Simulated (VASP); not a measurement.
**TiNCl (strained measured structure), PBE single-point calculation: VASP's output and the unnamed code's**

POSCAR

```
Ti N  Cl
 1.0000000000000000
     3.3500561000000002    0.0000000000000000    0.0000000000000000
     0.0000000000000000    4.0375705836000000    0.0000000000000000
     0.0000000000000000    0.0000000000000000    8.0305881404000008
 Ti  N   Cl
   2   2   2
Cartesian
  0.0000000000000000  2.0187852918000000  0.7337090107486872
  1.6750280499999999 -0.0000000000000000  7.2968791296513125
  1.6750280499999999  2.0187852918000000  7.6689603839447100
  0.0000000000000000  0.0000000000000000  0.3616277564552895
  1.6750280499999999  2.0187852918000000  2.5607573589502710
 -0.0000000000000000 -0.0000000000000000  5.4698307814497280
```

VASP ran with the recommended PBE PAW datasets (48 valence electrons in the cell).

From OUTCAR

```
k-points           NKPTS =     60   k-points in BZ     NKDIM =     60   number of bands    NBANDS=     33

   NELECT =      48.0000    total number of electrons

   dimension x,y,z NGX =    28 NGY =   30 NGZ =   60
   dimension x,y,z NGXF=    56 NGYF=   60 NGZF=  120

  energy-cutoff  :      520.00
  volume of cell :      108.62
      direct lattice vectors                 reciprocal lattice vectors
     3.350056100  0.000000000  0.000000000     0.298502464  0.000000000  0.000000000
     0.000000000  4.037570584  0.000000000     0.000000000  0.247673689  0.000000000
     0.000000000  0.000000000  8.030588140     0.000000000  0.000000000  0.124523881

 k-points in reciprocal lattice and weights: KPOINTS created by Atomic Simulation Env
   0.00000000  0.00000000  0.00000000       0.005
   0.12500000  0.00000000  0.00000000       0.010
   0.25000000  0.00000000  0.00000000       0.010
   0.37500000  0.00000000  0.00000000       0.010
   0.50000000  0.00000000  0.00000000       0.005
   0.00000000  0.16666667  0.00000000       0.010
   0.12500000  0.16666667  0.00000000       0.021
   0.25000000  0.16666667  0.00000000       0.021
   ...

 E-fermi :   3.1511

 k-point     1 :       0.0000    0.0000    0.0000
  band No.  band energies     occupation
      1     -54.4584      2.00000
      2     -54.3954      2.00000
      3     -30.7836      2.00000
      4     -30.7686      2.00000
      5     -30.6703      2.00000
      6     -30.6400      2.00000
      7     -30.5354      2.00000
      8     -30.4965      2.00000
      9     -12.1549      2.00000
     10     -11.6227      2.00000
     11     -11.0220      2.00000
     12     -10.1835      2.00000
     13      -1.7813      2.00000
     14      -1.2996      2.00000
     15      -0.9814      2.00000
     16      -0.9746      2.00000
     17      -0.0149      2.00000
     18       0.5976      2.00000
     19       0.6651      2.00000
     20       0.7857      2.00000
     21       1.0768      2.00000
     22       1.3678      2.00000
     23       2.0067      2.00000
     24       2.8977      1.99999
     25       3.4045      0.00001
     26       4.7408      0.00000
     27       4.8735      0.00000
     28       5.2444      0.00000
     29       5.4052      0.00000
     30       5.6442      0.00000
     31       7.2056      0.00000
     32       7.2290      0.00000
     33       7.3898      0.00000

 k-point     2 :       0.1250    0.0000    0.0000
  band No.  band energies     occupation
      1     -54.4547      2.00000
      2     -54.3965      2.00000
      3     -30.7829      2.00000
      4     -30.7584      2.00000
      5     -30.6947      2.00000
      6     -30.6319      2.00000
      7     -30.5430      2.00000
      8     -30.5162      2.00000
      9     -12.0408      2.00000
     10     -11.5715      2.00000
     11     -11.0033      2.00000
     12     -10.1958      2.00000
     13      -1.6105      2.00000
     14      -1.2570      2.00000
     15      -1.1265      2.00000
     16      -0.9368      2.00000
     17       0.1807      2.00000
     18       0.5489      2.00000
     19       0.6562      2.00000
     20       0.7325      2.00000
     21       0.7997      2.00000
     22       1.4830      2.00000
     23       1.5434      2.00000
     24       2.1942      2.00000
     25       4.0506      0.00000
     26       4.8624      0.00000
     27       4.9181      0.00000
     28       5.2689      0.00000
     29       5.5069      0.00000
     30       5.5815      0.00000
     31       7.0512      0.00000
     32       7.1297      0.00000
     33       7.3311      0.00000

 k-point     3 :       0.2500    0.0000    0.0000
  band No.  band energies     occupation
      1     -54.4448      2.00000
      2     -54.4002      2.00000
      3     -30.7847      2.00000
      4     -30.7414      2.00000
      5     -30.7300      2.00000
      6     -30.6237      2.00000
      7     -30.5650      2.00000
      8     -30.5600      2.00000
      9     -11.7505      2.00000
     10     -11.4522      2.00000
     11     -10.9425      2.00000
     12     -10.2417      2.00000
     13      -1.2495      2.00000
     14      -1.2144      2.00000
     15      -1.1198      2.00000
     16      -0.7434      2.00000
     17      -0.3758      2.00000
     18      -0.1114      2.00000
     19       0.6615      2.00000
     20       0.7487      2.00000
     21       0.9186      2.00000
     22       1.3263      2.00000
     23       1.5490      2.00000
     24       1.5759      2.00000
     25       4.6420      0.00000
     26       4.8861      0.00000
     27       5.0200      0.00000
     28       5.3169      0.00000
     29       5.3541      0.00000
     30       5.4065      0.00000
     31       6.6845      0.00000
     32       6.8493      0.00000
     33       7.2194      0.00000

 ...

  Total       -2.8302258     -2.6945286      0.8790053      0.0000000      0.0000000      0.0000000
  in kB      -41.7457347    -39.7442051     12.9652988      0.0000000      0.0000000      0.0000000
  external PRESSURE =     -22.8415470 kB  Pullay stress =       0.0000000 kB

 POSITION                                       TOTAL-FORCE (eV/Angst)
 -----------------------------------------------------------------------------------
      0.00000      2.01879      0.73371         0.000000      0.000000      0.043597
      1.67503      0.00000      7.29688         0.000000      0.000000     -0.043597
      1.67503      2.01879      7.66896         0.000000      0.000000     -0.112068
      0.00000      0.00000      0.36163         0.000000      0.000000      0.112068
      1.67503      2.01879      2.56076         0.000000      0.000000      0.062798
      0.00000      0.00000      5.46983         0.000000      0.000000     -0.062798
 -----------------------------------------------------------------------------------
    total drift:                                0.000000      0.000000     -0.000000

  FREE ENERGIE OF THE ION-ELECTRON SYSTEM (eV)
  ---------------------------------------------------
  free  energy   TOTEN  =       -45.2903969463 eV

  energy  without entropy=      -45.2903968747  energy(sigma->0) =      -45.29039691
```

Each program uses its own PAW datasets. VASP's cell holds 48 valence electrons and the unnamed code's 48. The unnamed code's stress includes a Pulay correction; VASP's doesn't.

Problem. What does the unnamed code give for the same cell and level of theory?

Solution. gap between bands v and c 0.51 eV; least direct gap 0.51 eV; pressure -2.4 GPa; largest force 0.09 eV/Å.

The unnamed code printed

```
SCF 1 converged in 7 iterations: F = -7935.580174 eV  dr2 = 1.20e-8
  greatest PAW one-centre occupation: 0.999 electrons in one spin orbital (limit 2), on the Ti atom at site 1 (counted from 0), in its partial waves of l = 0
NSCF: frozen V_eff on 9 k-points
SCF converged after 7 iterations
Free energy (F): -7935.580174 eV
Harris-Foulkes:  -7935.580174 eV  (|F-HF|=1.61e-8)
Internal energy: -7935.580174 eV  (E = F + TS)
E sigma→0 (E₀):  -7935.580174 eV
Entropy (-TS):   -0.000000 eV (-0.000 meV/atom)
Fermi energy:    5.705494 eV
--- Per-component energies (eV) ---
  E_band       = -550.711494
  E_kinetic    = 1124.501140
  E_local      = -5387.195374  (includes V_loc(G=0)·N_el)
  E_nonlocal   = 156.748213
  E_hartree    = 2281.926215
  E_xc         = -530.336345
  E_vxc        = -641.908391  (∫ρ·V_xc dr)
  E_paw        = -3663.674564  (= ΣΔE_a)
  E_vpaw       = -366.707202  (= ΣTr[D̂ρ^β])
  E_aug_tail   = 0.000649  (compensation charges beyond the density's cutoff)
  E_ewald      = -1917.550108
  E_smearing   = -0.000000  (= −TS)
  E_closure    = 0.000000  (closes the sum)
  Σ components = -7935.580174   (vs F -7935.580174, Δ=0.00e0)
--- Forces (eV/Å), atoms counted from 1 ---
  atom   1  Ti     0.00000000     0.00000000    -0.00208747
  atom   2  Ti    -0.00000000    -0.00000000     0.00208747
  atom   3  N      0.00000000     0.00000000    -0.08818006
  atom   4  N     -0.00000000    -0.00000000     0.08818006
  atom   5  Cl    -0.00000000    -0.00000000     0.06677960
  atom   6  Cl     0.00000000     0.00000000    -0.06677960
  max |Σ_I F_I| component: 1.39e-17 eV/Å
--- Stress (GPa, compression-positive) ---
       -4.297308       0.000000       0.000000
        0.000000      -4.163763       0.000000
        0.000000       0.000000       1.289077
  P = ⅓ Tr σ = -2.3907 GPa (-23.907 kbar)
--- Band table (eV; the first three rows and the last of 60) ---
  k-point 0: bands = ["-51.8619", "-51.7982", "-28.1910", "-28.1844", "-28.0762", "-28.0570", "-27.9495", "-27.9125", "-9.6074", "-9.0722", "-8.4685", "-7.6344", "0.7709", "1.2522", "1.5693", "1.5776", "2.5361", "3.1504", "3.2233", "3.3436", "3.6287", "3.9238", "4.5596", "5.4481", "5.9630", "7.3086", "7.4406", "7.8049", "7.9663"]
  k-point 1: bands = ["-51.8619", "-51.7982", "-28.1910", "-28.1844", "-28.0762", "-28.0570", "-27.9495", "-27.9125", "-9.5774", "-9.1365", "-8.4306", "-7.6362", "0.6647", "1.2525", "1.5796", "1.7478", "2.5200", "3.1703", "3.1994", "3.4021", "3.6744", "3.7612", "4.5227", "5.4480", "5.9630", "7.3137", "7.4104", "7.8048", "7.9402"]
  k-point 2: bands = ["-51.8619", "-51.7982", "-28.1910", "-28.1844", "-28.0762", "-28.0570", "-27.9495", "-27.9125", "-9.5391", "-9.2047", "-8.3971", "-7.6382", "0.5831", "1.2528", "1.5815", "1.9086", "2.5045", "3.1362", "3.3441", "3.4416", "3.4962", "3.7230", "4.4821", "5.4477", "5.9631", "7.3185", "7.3817", "7.8047", "7.9171"]
  k-point 59: bands = ["-51.8205", "-51.8205", "-28.2599", "-28.2599", "-28.1107", "-28.1107", "-27.9464", "-27.9464", "-8.7029", "-8.7029", "-7.4564", "-7.4564", "0.1385", "0.1385", "1.4977", "1.4977", "2.2704", "2.2704", "2.4710", "2.4710", "3.4387", "3.4387", "3.5973", "3.5973", "7.2525", "7.2525", "7.6336", "7.6336", "8.4516"]
```

Time and hardware: the PBE single point behind this (6 atoms in its input) needed 3.5 min of wall time on one MPI rank of Intel Xeon Platinum 8488C. Launch command: `mpirun -np 1 vasp_std`. The host was shared, so the time is rough.
